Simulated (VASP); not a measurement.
The system is CeNiAsO.

```
Ce As Ni O
1.0
     4.01454    0.00000    0.00000
     0.00000    4.01454    0.00000
     0.00000    0.00000    7.90723
Ce As Ni O
2 2 2 2
Direct
  0.50000 0.00000 0.15474
  0.00000 0.50000 0.84526
  0.50000 0.00000 0.64863
  0.00000 0.50000 0.35137
  0.50000 0.50000 0.50000
  0.00000 0.00000 0.50000
  0.50000 0.50000 0.00000
  0.00000 0.00000 0.00000
```

The cell is a database's computed one.

```yaml
Program: VASP 6.6.1
Task: relaxation of cell and atoms
Functional: LDA
Potentials_or_basis: VASP PAW LDA potentials, release 64 (Ce, As, Ni, O)
Cutoff: 600 eV
k_mesh: 5 × 5 × 3
Occupations: fermi-dirac, width 0.05 eV
Spin: collinear spin, ferromagnetic start
Starting_moments: "[1.0, 1.0, 0.0, 0.0, 1.0, 1.0, 0.0, 0.0] μB"
```

At the start: pressure -7.9 GPa; volume 15.93 Å³/atom.

Q: Where does the relaxation end?

A: Over 19 steps the energy falls by 26.2 meV/atom and the volume is 14.92 Å³/atom (-6.3 %); space group P4/nmm (No. 129, to 0.05 Å); moment 0.00 μB per cell.

Step by step:
| step | energy change (eV) | largest force (eV/Å) | pressure (GPa) | volume (Å³) |
| --- | --- | --- | --- | --- |
| 1 | 0.0000 | 0.5024 | -7.92 | 127.44 |
| 2 | 0.1000 | 1.3515 | 11.87 | 113.46 |
| 3 | -0.1788 | 0.4929 | -0.31 | 120.93 |
| 4 | -0.1788 | 0.5036 | -0.12 | 120.80 |
| 5 | -0.2002 | 0.2966 | -0.05 | 120.05 |
| 6 | -0.2084 | 0.1095 | 0.37 | 119.07 |
| 7 | -0.2087 | 0.0778 | 0.62 | 119.24 |
| 8 | -0.2083 | 0.1096 | 0.31 | 119.39 |
| 9 | -0.2086 | 0.0841 | 0.10 | 119.30 |
| 10 | -0.2093 | 0.0370 | -0.04 | 119.50 |
| 11 | -0.2093 | 0.0204 | -0.06 | 119.58 |
| 12 | -0.2093 | 0.0172 | -0.20 | 119.59 |
| 13 | -0.2093 | 0.0207 | -0.16 | 119.58 |
| 14 | -0.2094 | 0.0422 | 0.08 | 119.35 |
| 15 | -0.2095 | 0.0306 | 0.11 | 119.42 |
| 16 | -0.2095 | 0.0238 | 0.05 | 119.46 |
| 17 | -0.2096 | 0.0021 | -0.23 | 119.45 |
| 18 | -0.2096 | 0.0035 | -0.10 | 119.45 |
| 19 | -0.2096 | 0.0064 | 0.05 | 119.35 |

Final structure:
```xyz
8
Lattice="3.9215 0.0000 0.0000 0.0000 3.9215 0.0000 0.0000 0.0000 7.7614" Properties=species:S:1:pos:R:3 pbc="T T T"
Ce    1.9607    0.0000    1.2067
Ce    0.0000    1.9607    6.5548
As    1.9607    0.0000    5.0859
As    0.0000    1.9607    2.6755
Ni    1.9607    1.9607    3.8807
Ni    0.0000    0.0000    3.8807
O     1.9607    1.9607    7.7614
O     0.0000    3.9215    7.7614
```

Caveat: the magnetic or orbital state may not be the lowest; without U or exact exchange the f levels are misplaced, which can close gaps and shift moments and volumes.

Time and hardware: the LDA cell relaxation behind this (8 atoms in its input) needed 27 min of wall time on one MPI rank of Intel Xeon 6975P-C (Granite Rapids). Launch command: `mpirun -np 1 vasp_std > vasp.out`. The host was shared with other jobs, which can slow a run.
